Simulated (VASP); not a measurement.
SrMg:

```
Sr Mg
1.0
     2.04181    1.17884    5.52242
    -2.04181    1.17884    5.52242
     0.00000   -2.35768    5.52242
Sr Mg
1 1
Cartesian
  0.0000 0.0000 8.2836
  0.0000 0.0000 0.0000
```

The cell comes from a database or a generator and needn't be the stable form of this composition.

```yaml
Program: VASP 6.6.1
Task: relaxation of cell and atoms
Functional: LDA
Potentials_or_basis: VASP PAW LDA potentials, release 64 (Sr_sv, Mg)
Cutoff: 600 eV
k_mesh: 6 × 6 × 6
Occupations: fermi-dirac, width 0.05 eV
Spin: spin-orbit coupling, no magnetisation
```

At the start: pressure -1.6 GPa; volume 39.88 Å³/atom.

Q: How do energy, volume and symmetry change on relaxing?

A: Over 6 steps the energy falls by 27.1 meV/atom and the volume is 35.02 Å³/atom (-12.2 %); space group R-3m (No. 166, to 0.05 Å).

The path:
| step | energy change (eV) | largest force (eV/Å) | pressure (GPa) | volume (Å³) |
| --- | --- | --- | --- | --- |
| 1 | 0.0000 | 0.0000 | -1.55 | 79.75 |
| 2 | -0.0325 | 0.0000 | -0.78 | 75.38 |
| 3 | -0.0420 | 0.0000 | -0.06 | 72.06 |
| 4 | -0.0421 | 0.0000 | 0.03 | 71.67 |
| 5 | -0.0468 | 0.0000 | 0.02 | 71.28 |
| 6 | -0.0541 | 0.0000 | 0.04 | 70.03 |

Final structure:
```
Sr Mg
1.0
     1.91439    1.10527    5.51646
    -1.91439    1.10527    5.51646
     0.00000   -2.21055    5.51646
Sr Mg
1 1
Direct
  0.50000 0.50000 0.50000
  0.00000 0.00000 0.00000
```

The LDA cell relaxation with spin-orbit coupling behind this (2 atoms in its input) took 30 min on one MPI rank of Intel Xeon Platinum 8488C (Sapphire Rapids). Launch command: `mpirun -np 1 vasp_ncl > vasp.out`. The host was shared with other jobs, which can slow a run.
